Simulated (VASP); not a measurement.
# HgTe (Coloradoite) (F-43m) in VASP: notebook

The runs below take HgTe (Coloradoite) through single point, relaxation of cell and atoms, with BLYP.

Everything below comes from runs of VASP 6.6.1. Logs are shortened: lines on timing, memory, paths and dates and some standing lists are left out, and cuts for length are marked.

## (1) Starting point

It takes space group F-43m (No. 216, cubic). Conventional cell: a = 6.833 Å, b = 6.833 Å, c = 6.833 Å, α = 90.00°, β = 90.00°, γ = 90.00°. Hg (site symmetry -43m) has 4 Te at 2.96 Å as nearest neighbours. Te (site symmetry -43m) is surrounded by 4 Hg at 2.96 Å.

## (2) Single point, BLYP

File INCAR:

```
  AGGAC = 1.0
  AGGAX = 1.0
  ALDAC = 0.0
  ALDAX = 1.0
  ALGO = Normal
  EDIFF = 1E-6
  ENCUT = 520
  GGA = B5
  ISIF = 2
  ISMEAR = 1
  LASPH = True
  LCHARG = False
  LREAL = False
  LWAVE = False
  NBANDS = 16
  NELM = 60
  PREC = Accurate
  SIGMA = 0.25
```

File KPOINTS:

```
k-points
0
Gamma
  16 16 16
```

File POSCAR:

```
HgTe
1.0
    0.0000000000      3.4166953797      3.4166953797
    3.4166953797      0.0000000000      3.4166953797
    3.4166953797      3.4166953797      0.0000000000
Hg Te
1 1
Direct
    0.0000000000      0.0000000000      0.0000000000
    0.2500000000      0.2500000000      0.2500000000
```

Potentials or basis: VASP PAW PBE potentials, release 64 (Hg, Te).

Run with:

```console
cat potpaw_PBE.64/Hg/POTCAR potpaw_PBE.64/Te/POTCAR > POTCAR
mpirun -np 1 vasp_std > vasp.out
```

OUTCAR:

```text
EDIFF = 1E-6
   ENCUT = 520
   GGA = B5
   ISIF = 2
   ISMEAR = 1
   LASPH = True
   LREAL = False
   NELM = 60
   PREC = Accurate

 ion  position               nearest neighbor table
   1  0.000  0.000  0.000-   2 2.96   2 2.96   2 2.96   2 2.96
   2  0.250  0.250  0.250-   1 2.96   1 2.96   1 2.96   1 2.96

  LATTYP: Found a face centered cubic cell.
 ALAT       =     6.8333907594

  Lattice vectors:

 A1 = (   0.0000000000,   3.4166953797,   3.4166953797)
 A2 = (   3.4166953797,   0.0000000000,   3.4166953797)
 A3 = (   3.4166953797,   3.4166953797,   0.0000000000)

Analysis of symmetry for initial positions (statically):
=====================================================================
 Subroutine PRICEL returns:
 Original cell was already a primitive cell.

 Routine SETGRP: Setting up the symmetry group for a
 face centered cubic supercell.

 Subroutine GETGRP returns: Found 24 space group operations
 (whereof 24 operations were pure point group operations)
 out of a pool of 48 trial point group operations.

The static configuration has the point symmetry T_d .

Analysis of symmetry for dynamics (positions and initial velocities):
=====================================================================
 Subroutine PRICEL returns:
 Original cell was already a primitive cell.

 Routine SETGRP: Setting up the symmetry group for a
 face centered cubic supercell.

 Subroutine GETGRP returns: Found 24 space group operations
 (whereof 24 operations were pure point group operations)
 out of a pool of 48 trial point group operations.

The dynamic configuration has the point symmetry T_d .

 Subroutine INISYM returns: Found 24 space group operations
 (whereof 24 operations are pure point group operations),
 and found     1 'primitive' translations

----------------------------------------------------------------------------------------

                                     Primitive cell

  volume of cell :      79.7717

  direct lattice vectors                    reciprocal lattice vectors
     0.000000000  3.416695380  3.416695380    -0.146340234  0.146340234  0.146340234
     3.416695380  0.000000000  3.416695380     0.146340234 -0.146340234  0.146340234
     3.416695380  3.416695380  0.000000000     0.146340234  0.146340234 -0.146340234

  length of vectors
     4.831936944  4.831936944  4.831936944     0.253468720  0.253468720  0.253468720

  position of ions in fractional coordinates (direct lattice)
     0.000000000  0.000000000  0.000000000
     0.250000000  0.250000000  0.250000000

  ion indices of the primitive-cell ions
   primitive index   ion index
                 1           1
                 2           2

----------------------------------------------------------------------------------------

 KPOINTS: k-points

Automatic generation of k-mesh.
 Grid dimensions read from file:
 generate k-points for:   16   16   16

 Generating k-lattice:

  Cartesian coordinates                     Fractional coordinates (reciprocal lattice)
    -0.009146265  0.009146265  0.009146265     0.062500000  0.000000000  0.000000000
     0.009146265 -0.009146265  0.009146265     0.000000000  0.062500000  0.000000000
     0.009146265  0.009146265 -0.009146265     0.000000000  0.000000000  0.062500000

  Length of vectors
     0.015841795  0.015841795  0.015841795

  Shift w.r.t. Gamma in fractional coordinates (k-lattice)
     0.000000000  0.000000000  0.000000000

 Subroutine IBZKPT returns following result:
 ===========================================

 Found    145 irreducible k-points:

 Following reciprocal coordinates:
            Coordinates               Weight
  0.000000  0.000000  0.000000      1.000000
  0.062500  0.000000  0.000000      8.000000
  0.125000  0.000000  0.000000      8.000000
  0.187500  0.000000  0.000000      8.000000
  0.250000  0.000000  0.000000      8.000000
  0.312500  0.000000  0.000000      8.000000
[... 16 lines left out ...]
 -0.125000  0.062500  0.000000     24.000000
 -0.062500  0.062500  0.000000     12.000000
 [... further k-points ...]
   k-points           NKPTS =    145   k-points in BZ     NKDIM =    145   number of bands    NBANDS=     16
   number of dos      NEDOS =    301   number of ions     NIONS =      2
   total plane-waves  NPLWV =  46656
   dimension x,y,z NGX =    36 NGY =   36 NGZ =   36
   dimension x,y,z NGXF=    72 NGYF=   72 NGZF=   72
   ions per type =               1   1
   NGX,Y,Z   is equivalent  to a cutoff of  12.39, 12.39, 12.39 a.u.
   NGXF,Y,Z  is equivalent  to a cutoff of  24.77, 24.77, 24.77 a.u.
 SYSTEM =  unknown system
   PREC   = accura    normal or accurate (medium, high low for compatibility)
   ISTART =      0    job   : 0-new  1-cont  2-samecut
   ICHARG =      2    charge: 1-file 2-atom 10-const
   ISPIN  =      1    spin polarized calculation?
   LNONCOLLINEAR =      F non collinear calculations
   LSORBIT =      F    spin-orbit coupling
   LASPH  =      T    aspherical Exc in radial PAW
   ENCUT  =  520.0 eV  38.22 Ry    6.18 a.u.   8.98  8.98  8.98*2*pi/ulx,y,z
   NELM   =     60;   NELMIN=  2; NELMDL= -5     # of ELM steps
   EDIFF  = 0.1E-05   stopping-criterion for ELM
   LREAL  =      F    real-space projection
   EDIFFG = 0.1E-04   stopping-criterion for IOM
   NSW    =      0    number of steps for IOM
   IBRION =     -1    ionic relax: 0-MD 1-quasi-New 2-CG
   NFREE  =      0    steps in history (QN), initial steepest desc. (CG)
   ISIF   =      2    stress and relaxation
   ISYM   =      2    0-nonsym 1-usesym 2-fastsym
   POTIM  = 0.5000    time-step for ionic-motion
   TEBEG  =    0.0;   TEEND  =   0.0 temperature during run
   PSTRESS=    0.0 pullay stress
   NELECT =      18.0000    total number of electrons
   NUPDOWN=      -1.0000    fix difference up-down
   EMIN   =  10.00;   EMAX   =-10.00  energy-range for DOS
   EFERMI =   0.00;   METHOD = LEGACY
   ISMEAR =     1;   SIGMA  =   0.25  broadening in eV -4-tet -1-fermi 0-gaus
   EFERMI_NEDOS =   21; number of points for ismear=-14 and -15
   IALGO  =     38    algorithm
   IMIX   =      4    mixing-type and parameters
     AMIX     =   0.40;   BMIX     =  1.00
     AMIX_MAG =   1.60;   BMIX_MAG =  1.00
  volume/ion in A,a.u.               =      39.89       269.16
  Fermi-wavevector in a.u.,A,eV,Ry     =   0.996665  1.883425 13.515239  0.993342
  Thomas-Fermi vector in A             =   2.128769
   LORBIT       =      0    0 simple, 1 ext, 2 COOP (PROOUT), +10 PAW based schemes
   GGA     = B5    functional components
   LHFCALC =     F    Hartree Fock is set to
   AEXX    =    0.0000 exact exchange contribution
   IVDW    =     0    specifies the selected vdW correction
   LEPSILON=     F    determine dielectric tensor
   LRPA    =     F    only Hartree local field effects (RPA)
 non-spin polarized calculation
 Methfessel and Paxton  Order N= 1 SIGMA  =   0.25
  energy-cutoff  :      520.00
  volume of cell :       79.77
 maximum number of plane-waves:      2180
   NGX = 17   NGY = 17   NGZ = 17

 number of electron      18.0000003 magnetization

 Free energy of the ion-electron system (eV)
  ---------------------------------------------------
  ext. energy  EPLUGINS =         0.00000000
  ---------------------------------------------------
  free energy    TOTEN  =        -2.71106085 eV

  energy without entropy =       -2.71371861  energy(sigma->0) =       -2.71194677

 E-fermi :   1.9388     XC(G=0):  -7.5478

 val. band max:        1.8993818406   @ k =   0.0000   0.0000   0.0000
 cond. band min:       2.0667511367   @ k =   0.0625   0.0000   0.0000
 fundamental gap:      0.1673692962
 Fermi energy:         1.9387975645

 k-point     1 :       0.0000    0.0000    0.0000
  band No.  band energies     occupation
      1      -9.0739      2.00000
      2      -4.6478      2.00000
      3      -4.6478      2.00000
      4      -4.6478      2.00000
      5      -4.2984      2.00000
      6      -4.2984      2.00000
[... 8 lines left out ...]
     15      11.2957      0.00000
     16      11.2957      0.00000

 k-point     2 :       0.0625    0.0000    0.0000
  band No.  band energies     occupation
      1      -9.0604      2.00000
      2      -4.6440      2.00000
      3      -4.6440      2.00000
      4      -4.6407      2.00000
      5      -4.2987      2.00000
      6      -4.2987      2.00000
[... 8 lines left out ...]
     15      11.0199      0.00000
     16      11.0199      0.00000

 k-point     3 :       0.1250    0.0000    0.0000
  band No.  band energies     occupation
      1      -9.0215      2.00000
      2      -4.6335      2.00000
      3      -4.6335      2.00000
      4      -4.6176      2.00000
      5      -4.2994      2.00000
      6      -4.2994      2.00000
[... 8 lines left out ...]
     15      10.6799      0.00000
     16      10.6799      0.00000

 k-point     4 :       0.1875    0.0000    0.0000
  band No.  band energies     occupation
      1      -8.9621      2.00000
      2      -4.6183      2.00000
      3      -4.6183      2.00000
      4      -4.5741      2.00000
      5      -4.2996      2.00000
      6      -4.2996      2.00000
[... 8 lines left out ...]
     15      10.4762      0.00000
     16      10.4762      0.00000
[... 324 lines left out ...]
 k-point    22 :      -0.1875    0.0625    0.0000
  band No.  band energies     occupation
      1      -8.9290      2.00000
      2      -4.6136      2.00000
      3      -4.6036      2.00000
      4      -4.5495      2.00000
      5      -4.3048      2.00000
      6      -4.2939      2.00000
[... 8 lines left out ...]
     15      10.1522      0.00000
     16      10.6769      0.00000

 k-point    23 :      -0.1250    0.0625    0.0000
  band No.  band energies     occupation
      1      -8.9926      2.00000
      2      -4.6291      2.00000
      3      -4.6201      2.00000
      4      -4.6011      2.00000
      5      -4.3036      2.00000
      6      -4.2959      2.00000
[... 8 lines left out ...]
     15      10.3036      0.00000
     16      10.6551      0.00000

 k-point    24 :      -0.0625    0.0625    0.0000
  band No.  band energies     occupation
      1      -9.0384      2.00000
      2      -4.6399      2.00000
      3      -4.6343      2.00000
      4      -4.6301      2.00000
      5      -4.3012      2.00000
      6      -4.2972      2.00000
[... 8 lines left out ...]
     15      10.6106      0.00000
     16      10.8945      0.00000

 [... further k-points ...]
[... 5 lines left out ...]
  --------------------------------------------------------------------------------------
  -------------------------------------------------------------------------------------
  Total        0.0712866      0.0712866      0.0712866     -0.0000000      0.0000000      0.0000000
  in kB        1.4317592      1.4317592      1.4317592     -0.0000000      0.0000000      0.0000000
  external PRESSURE =       1.4317592 kB  Pullay stress =       0.0000000 kB

 VOLUME and BASIS-vectors are now :
 -----------------------------------------------------------------------------
  energy-cutoff  :      520.00
  volume of cell :       79.77
      direct lattice vectors                 reciprocal lattice vectors
     0.000000000  3.416695380  3.416695380    -0.146340234  0.146340234  0.146340234
     3.416695380  0.000000000  3.416695380     0.146340234 -0.146340234  0.146340234
     3.416695380  3.416695380  0.000000000     0.146340234  0.146340234 -0.146340234

 POSITION                                       TOTAL-FORCE (eV/Angst)
 -----------------------------------------------------------------------------------
      0.00000      0.00000      0.00000         0.000000      0.000000      0.000000
      1.70835      1.70835      1.70835        -0.000000     -0.000000     -0.000000
 -----------------------------------------------------------------------------------
    total drift:                                0.000000      0.000000      0.000000

  FREE ENERGIE OF THE ION-ELECTRON SYSTEM (eV)
  ---------------------------------------------------
  free  energy   TOTEN  =        -2.7110608501 eV

  energy  without entropy=       -2.7137186058  energy(sigma->0) =       -2.71194677
```

Run time: 1.8 min. Hardware: 1 thread of AMD EPYC 9R45 (Zen 5), shared host; peak memory 0.31 GiB.

What came out:

```
Free energy            : -2.7111 eV
Pressure               : 0.1 GPa
Band gap on the k mesh : none (metal or under the smearing width)
```

Levels at points of the mesh, in eV from the Fermi level:
```csv
k point,band 6,band 7,band 8,band 9,band 10,band 11,band 12,band 13
"(0.00, 0.00, 0.00)",-6.24,-1.21,-0.04,-0.04,-0.04,4.45,4.45,4.45
"(0.50, 0.00, 0.00)",-6.04,-4.54,-0.73,-0.73,0.62,5.13,5.13,6.57
"(0.50, 0.50, 0.00)",-5.95,-4.64,-1.67,-1.67,1.82,2.89,7.70,8.09
```

Caveat: the PAW data sets were made with another functional, which shifts forces and pressure a little. The run has no spin-orbit coupling, so splittings on Hg, Te are missing.

(Part 1 of 2 ends here.)
